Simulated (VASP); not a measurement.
# C2SH6 in VASP: single point with PBE+D3(BJ)

Aim: the single point of C2SH6 with PBE+D3(BJ).

Program: VASP 6.6.1. These are calculated values, not measurements. Logs are shortened: lines on timing, memory, paths and dates and some standing lists are left out, and cuts for length are marked.

### 1 The cell of the first run

The cell holds a molecule in a box, 9 atoms: a = 9.371 Å, b = 6.519 Å, c = 25.551 Å, α = 90.00°, β = 90.00°, γ = 87.35°.

### 2 Single point, PBE+D3(BJ)

Input file INCAR:

```
PREC = Accurate
ENCUT = 520
EDIFF = 1E-6
ISMEAR = 0
SIGMA = 0.1
LREAL = False
LASPH = True
NELM = 120
ALGO = Normal
ISIF = 2
LWAVE = False
LCHARG = False
LDIPOL = True
IDIPOL = 3
DIPOL = 0.5 0.5 0.613
GGA = PE
IVDW = 12
NBANDS = 20
GGA_COMPAT = False
NELMDL = -8
```

Input file KPOINTS:

```
Automatic mesh
0
Gamma
  2 3 1
```

Input file POSCAR:

```
H6C2S
1.0
    9.3713694403      0.0000000000      0.0000000000
    0.3011861795      6.5122427779      0.0000000000
    0.0000000000      0.0000000000     25.5512906298
C S H
2 1 6
Direct
    0.2326654170      0.4329925552      0.6047917082
    0.0723324542      0.0933498455      0.6198054790
    0.2203339382      0.1745570189      0.5803023599
    0.2497011098      0.4314513771      0.6472654692
    0.3243989673      0.4984683652      0.5852832648
    0.1357402570      0.5264027748      0.5946917461
    0.1027917814      0.0857883065      0.6612475581
    0.0468768162     -0.0599272391      0.6059270742
   -0.0217289604      0.1978671738      0.6144314366
```

Potentials or basis: VASP PAW PBE potentials, release 64 (C, S, H).

On the command line:

```bash
$ cat potpaw_PBE.64/C/POTCAR potpaw_PBE.64/S/POTCAR potpaw_PBE.64/H/POTCAR > POTCAR
$ mpirun -np 1 vasp_std > vasp.out
```

OUTCAR:

```text
PREC = Accurate
   ENCUT = 520
   EDIFF = 1E-6
   ISMEAR = 0
   LREAL = False
   LASPH = True
   NELM = 120
   ISIF = 2
   GGA = PE
   IVDW = 12
   NELMDL = -8
 IVDW          = 12

 ion  position               nearest neighbor table
   1  0.233  0.433  0.605-   4 1.10   5 1.10   6 1.10   3 1.81
   2  0.072  0.093  0.620-   8 1.10   7 1.10   9 1.10   3 1.81
   3  0.220  0.175  0.580-   1 1.81   2 1.81
   4  0.250  0.431  0.647-   1 1.10
   5  0.324  0.498  0.585-   1 1.10
   6  0.136  0.526  0.595-   1 1.10
   7  0.103  0.086  0.661-   2 1.10
   8  0.047  0.940  0.606-   2 1.10
   9  0.978  0.198  0.614-   2 1.10

  LATTYP: Found a simple monoclinic cell.
 ALAT       =     6.5192038711
 B/A-ratio  =     3.9193881853
 C/A-ratio  =     1.4375021284
 COS(beta)  =    -0.0461998406

  Lattice vectors:

 A1 = (   0.3011861795,   6.5122427779,   0.0000000000)
 A2 = (   0.0000000000,   0.0000000000, -25.5512906298)
 A3 = (  -9.3713694403,   0.0000000000,   0.0000000000)

Analysis of symmetry for initial positions (statically):
=====================================================================
 Subroutine PRICEL returns:
 Original cell was already a primitive cell.

 Routine SETGRP: Setting up the symmetry group for a
 simple monoclinic supercell.

 Subroutine GETGRP returns: Found  1 space group operations
 (whereof  1 operations were pure point group operations)
 out of a pool of  4 trial point group operations.

The static configuration has the point symmetry C_1 .

Analysis of symmetry for dynamics (positions and initial velocities):
=====================================================================
 Subroutine PRICEL returns:
 Original cell was already a primitive cell.

 Routine SETGRP: Setting up the symmetry group for a
 simple monoclinic supercell.

 Subroutine GETGRP returns: Found  1 space group operations
 (whereof  1 operations were pure point group operations)
 out of a pool of  4 trial point group operations.

The dynamic configuration has the point symmetry C_1 .

 Subroutine INISYM returns: Found  1 space group operations
 (whereof  1 operations are pure point group operations),
 and found     1 'primitive' translations

----------------------------------------------------------------------------------------

                                     Primitive cell

  volume of cell :    1559.3603

  direct lattice vectors                    reciprocal lattice vectors
     9.371369440  0.000000000  0.000000000     0.106707990 -0.004935162  0.000000000
     0.301186179  6.512242778  0.000000000     0.000000000  0.153556929  0.000000000
     0.000000000  0.000000000 25.551290630     0.000000000  0.000000000  0.039136966

  length of vectors
     9.371369440  6.519203871 25.551290630     0.106822053  0.153556929  0.039136966

  position of ions in fractional coordinates (direct lattice)
     0.232665417  0.432992555  0.604791708
     0.072332454  0.093349846  0.619805479
     0.220333938  0.174557019  0.580302360
     0.249701110  0.431451377  0.647265469
     0.324398967  0.498468365  0.585283265
     0.135740257  0.526402775  0.594691746
     0.102791781  0.085788306  0.661247558
     0.046876816  0.940072761  0.605927074
     0.978271040  0.197867174  0.614431437

  ion indices of the primitive-cell ions
   primitive index   ion index
                 1           1
                 2           2
                 3           3
                 4           4
                 5           5
                 6           6
                 7           7
                 8           8
                 9           9

----------------------------------------------------------------------------------------

 KPOINTS: Automatic mesh

Automatic generation of k-mesh.
 Grid dimensions read from file:
 generate k-points for:    2    3    1

 Generating k-lattice:

  Cartesian coordinates                     Fractional coordinates (reciprocal lattice)
     0.053353995 -0.002467581  0.000000000     0.500000000  0.000000000  0.000000000
     0.000000000  0.051185643  0.000000000     0.000000000  0.333333333  0.000000000
     0.000000000  0.000000000  0.039136966     0.000000000  0.000000000  1.000000000

  Length of vectors
     0.053411027  0.051185643  0.039136966

  Shift w.r.t. Gamma in fractional coordinates (k-lattice)
     0.000000000  0.000000000  0.000000000

 Subroutine IBZKPT returns following result:
 ===========================================

 Found      4 irreducible k-points:

 Following reciprocal coordinates:
            Coordinates               Weight
  0.000000  0.000000  0.000000      1.000000
  0.500000 -0.000000  0.000000      1.000000
  0.000000  0.333333  0.000000      2.000000
  0.500000  0.333333  0.000000      2.000000
   k-points           NKPTS =      4   k-points in BZ     NKDIM =      4   number of bands    NBANDS=     20
   number of dos      NEDOS =    301   number of ions     NIONS =      9
   total plane-waves  NPLWV = 645120
   dimension x,y,z NGX =    70 NGY =   48 NGZ =  192
   dimension x,y,z NGXF=   140 NGYF=   96 NGZF=  384
   ions per type =               2   1   6
   NGX,Y,Z   is equivalent  to a cutoff of  12.42, 12.24, 12.49 a.u.
   NGXF,Y,Z  is equivalent  to a cutoff of  24.84, 24.48, 24.98 a.u.
 SYSTEM =  unknown system
   PREC   = accura    normal or accurate (medium, high low for compatibility)
   ISTART =      0    job   : 0-new  1-cont  2-samecut
   ICHARG =      2    charge: 1-file 2-atom 10-const
   ISPIN  =      1    spin polarized calculation?
   LNONCOLLINEAR =      F non collinear calculations
   LSORBIT =      F    spin-orbit coupling
   LASPH  =      T    aspherical Exc in radial PAW
   ENCUT  =  520.0 eV  38.22 Ry    6.18 a.u.  17.42 12.12 47.51*2*pi/ulx,y,z
   NELM   =    120;   NELMIN=  2; NELMDL= -8     # of ELM steps
   EDIFF  = 0.1E-05   stopping-criterion for ELM
   LREAL  =      F    real-space projection
   EDIFFG = 0.1E-04   stopping-criterion for IOM
   NSW    =      0    number of steps for IOM
   IBRION =     -1    ionic relax: 0-MD 1-quasi-New 2-CG
   NFREE  =      0    steps in history (QN), initial steepest desc. (CG)
   ISIF   =      2    stress and relaxation
   ISYM   =      2    0-nonsym 1-usesym 2-fastsym
   POTIM  = 0.5000    time-step for ionic-motion
   TEBEG  =    0.0;   TEEND  =   0.0 temperature during run
   PSTRESS=    0.0 pullay stress
   NELECT =      20.0000    total number of electrons
   NUPDOWN=      -1.0000    fix difference up-down
   EMIN   =  10.00;   EMAX   =-10.00  energy-range for DOS
   EFERMI =   0.00;   METHOD = LEGACY
   ISMEAR =     0;   SIGMA  =   0.10  broadening in eV -4-tet -1-fermi 0-gaus
   EFERMI_NEDOS =   21; number of points for ismear=-14 and -15
   IALGO  =     38    algorithm
   IMIX   =      4    mixing-type and parameters
     AMIX     =   0.40;   BMIX     =  1.00
     AMIX_MAG =   1.60;   BMIX_MAG =  1.00
  volume/ion in A,a.u.               =     173.26      1169.23
  Fermi-wavevector in a.u.,A,eV,Ry     =   0.383209  0.724161  1.998007  0.146849
  Thomas-Fermi vector in A             =   1.319994
   LORBIT       =      0    0 simple, 1 ext, 2 COOP (PROOUT), +10 PAW based schemes
   GGA     = PE    functional components
   LHFCALC =     F    Hartree Fock is set to
   AEXX    =    0.0000 exact exchange contribution
   IVDW    =    12    specifies the selected vdW correction
   LEPSILON=     F    determine dielectric tensor
   LRPA    =     F    only Hartree local field effects (RPA)
 non-spin polarized calculation
 Gauss-broadening in eV      SIGMA  =   0.10
  energy-cutoff  :      520.00
  volume of cell :     1559.36
 maximum number of plane-waves:     42023
 NGX is ok and might be reduce to    70
   NGX = 35   NGY = 25   NGZ = 95

 dipolmoment           0.000000      0.000000      0.000144 electrons x Angstroem

 number of electron      20.0000000 magnetization

 dipolmoment           0.000000      0.000000     -0.196303 electrons x Angstroem

 Free energy of the ion-electron system (eV)
  ---------------------------------------------------
  ext. energy  EPLUGINS =         0.00000000
  ---------------------------------------------------
  free energy    TOTEN  =       -44.19034408 eV

  energy without entropy =      -44.19034408  energy(sigma->0) =      -44.19034408

 E-fermi :  -4.3540     XC(G=0):  -0.7995

 val. band max:       -4.8577582564   @ k =   0.5000   0.3333   0.0000
 cond. band min:      -0.7982507966   @ k =   0.0000   0.0000   0.0000
 fundamental gap:      4.0595074599
 Fermi energy:        -4.3540098265

 k-point     1 :       0.0000    0.0000    0.0000
  band No.  band energies     occupation
      1     -19.5797      2.00000
      2     -17.1363      2.00000
      3     -14.4583      2.00000
      4     -10.5905      2.00000
      5     -10.4718      2.00000
      6     -10.1750      2.00000
      7      -9.6898      2.00000
      8      -8.5993      2.00000
      9      -7.3745      2.00000
     10      -4.8647      2.00000
     11      -0.7983      0.00000
     12      -0.0445      0.00000
     13       0.1649      0.00000
     14       0.2750      0.00000
     15       0.7327      0.00000
     16       0.8300      0.00000
     17       0.9551      0.00000
     18       1.0535      0.00000
     19       1.3024      0.00000
     20       1.5161      0.00000

 k-point     2 :       0.5000   -0.0000    0.0000
  band No.  band energies     occupation
      1     -19.5797      2.00000
      2     -17.1363      2.00000
      3     -14.4583      2.00000
      4     -10.5905      2.00000
      5     -10.4721      2.00000
      6     -10.1748      2.00000
      7      -9.6896      2.00000
      8      -8.5993      2.00000
      9      -7.3741      2.00000
     10      -4.8634      2.00000
     11      -0.5628      0.00000
     12      -0.3067      0.00000
     13       0.2415      0.00000
     14       0.4757      0.00000
     15       0.5943      0.00000
     16       0.6398      0.00000
     17       0.7261      0.00000
     18       1.0874      0.00000
     19       1.2226      0.00000
     20       1.2834      0.00000

 k-point     3 :       0.0000    0.3333    0.0000
  band No.  band energies     occupation
      1     -19.5725      2.00000
      2     -17.1596      2.00000
      3     -14.4438      2.00000
      4     -10.5788      2.00000
      5     -10.4984      2.00000
      6     -10.1295      2.00000
      7      -9.6848      2.00000
      8      -8.6113      2.00000
      9      -7.3778      2.00000
     10      -4.8588      2.00000
     11      -0.5874      0.00000
     12       0.0390      0.00000
     13       0.3347      0.00000
     14       0.5562      0.00000
     15       0.6885      0.00000
     16       0.9691      0.00000
     17       1.1836      0.00000
     18       1.2212      0.00000
     19       1.3063      0.00000
     20       1.5654      0.00000

 k-point     4 :       0.5000    0.3333    0.0000
  band No.  band energies     occupation
      1     -19.5725      2.00000
      2     -17.1596      2.00000
      3     -14.4438      2.00000
      4     -10.5789      2.00000
      5     -10.4985      2.00000
      6     -10.1294      2.00000
      7      -9.6846      2.00000
      8      -8.6112      2.00000
      9      -7.3775      2.00000
     10      -4.8578      2.00000
     11      -0.4815      0.00000
     12       0.0030      0.00000
     13       0.2887      0.00000
     14       0.5316      0.00000
     15       0.8514      0.00000
     16       1.0118      0.00000
     17       1.0925      0.00000
     18       1.1336      0.00000
     19       1.3779      0.00000
     20       1.4511      0.00000

------------------------ aborting loop because EDIFF is reached ----------------------------------------

 vacuum level on the upper side and lower side of the slab       (xc-potential included)        -0.322         0.270

 Edisp (eV)   -0.18045

 E8    (eV) :    -0.0522

  FORCE on cell =-STRESS in cart. coord.  units (eV):
  Direction    XX          YY          ZZ          XY          YZ          ZX
  --------------------------------------------------------------------------------------
  -------------------------------------------------------------------------------------
  Total      -0.24846    -0.14662    -0.10845    -0.00752     0.13587     0.00936
  in kB      -0.25528    -0.15065    -0.11143    -0.00772     0.13960     0.00962
  external pressure =       -0.17 kB  Pullay stress =        0.00 kB

 VOLUME and BASIS-vectors are now :
 -----------------------------------------------------------------------------
  energy-cutoff  :      520.00
  volume of cell :     1559.36
      direct lattice vectors                 reciprocal lattice vectors
     9.371369440  0.000000000  0.000000000     0.106707990 -0.004935162  0.000000000
     0.301186179  6.512242778  0.000000000     0.000000000  0.153556929  0.000000000
     0.000000000  0.000000000 25.551290630     0.000000000  0.000000000  0.039136966

 POSITION                                       TOTAL-FORCE (eV/Angst)
 -----------------------------------------------------------------------------------
      2.31080      2.81975     15.45321        -0.077345     -0.061613     -0.136676
      0.70597      0.60792     15.83683         0.181271      0.070887     -0.168086
      2.11740      1.13676     14.82747        -0.064437     -0.096747      0.004824
      2.46999      2.80972     16.53847         0.018677      0.093324      0.033261
      3.19019      3.24615     14.95474         0.001962      0.024821      0.052104
      1.43062      3.42806     15.19514         0.050528      0.013657      0.089199
      0.98914      0.55867     16.89573        -0.067393     -0.025124      0.049367
      0.72244      6.12198     15.48222        -0.007088     -0.017940      0.052927
      9.22733      1.28856     15.69952        -0.036174     -0.001266      0.023080
 -----------------------------------------------------------------------------------
    total drift:                                0.000067      0.000091     -0.000401

  FREE ENERGIE OF THE ION-ELECTRON SYSTEM (eV)
  ---------------------------------------------------
  free  energy   TOTEN  =       -44.3707900489 eV

  energy  without entropy=      -44.3707900489  energy(sigma->0) =      -44.37079005

 vacuum level on the upper side and lower side of the slab        -0.055         0.552
```

Wall time 6.5 min (1 thread of Intel Xeon (Emerald Rapids), shared host); peak memory 1.1 GiB.

What came out:

```yaml
Free_energy: -44.3708 eV
Largest_force: 0.257 eV/Å
Gap_between_the_frontier_levels: 4.06 eV (least direct gap 4.07 eV)
Dispersion_energy_per_atom: -0.020 eV
```

Forces in eV/Å, atoms in the order of the input:
```
C   -0.077 -0.062 -0.137
C    0.181  0.071 -0.168
S   -0.064 -0.097  0.005
H    0.019  0.093  0.033
H    0.002  0.025  0.052
H    0.051  0.014  0.089
H   -0.067 -0.025  0.049
H   -0.007 -0.018  0.053
H   -0.036 -0.001  0.023
```
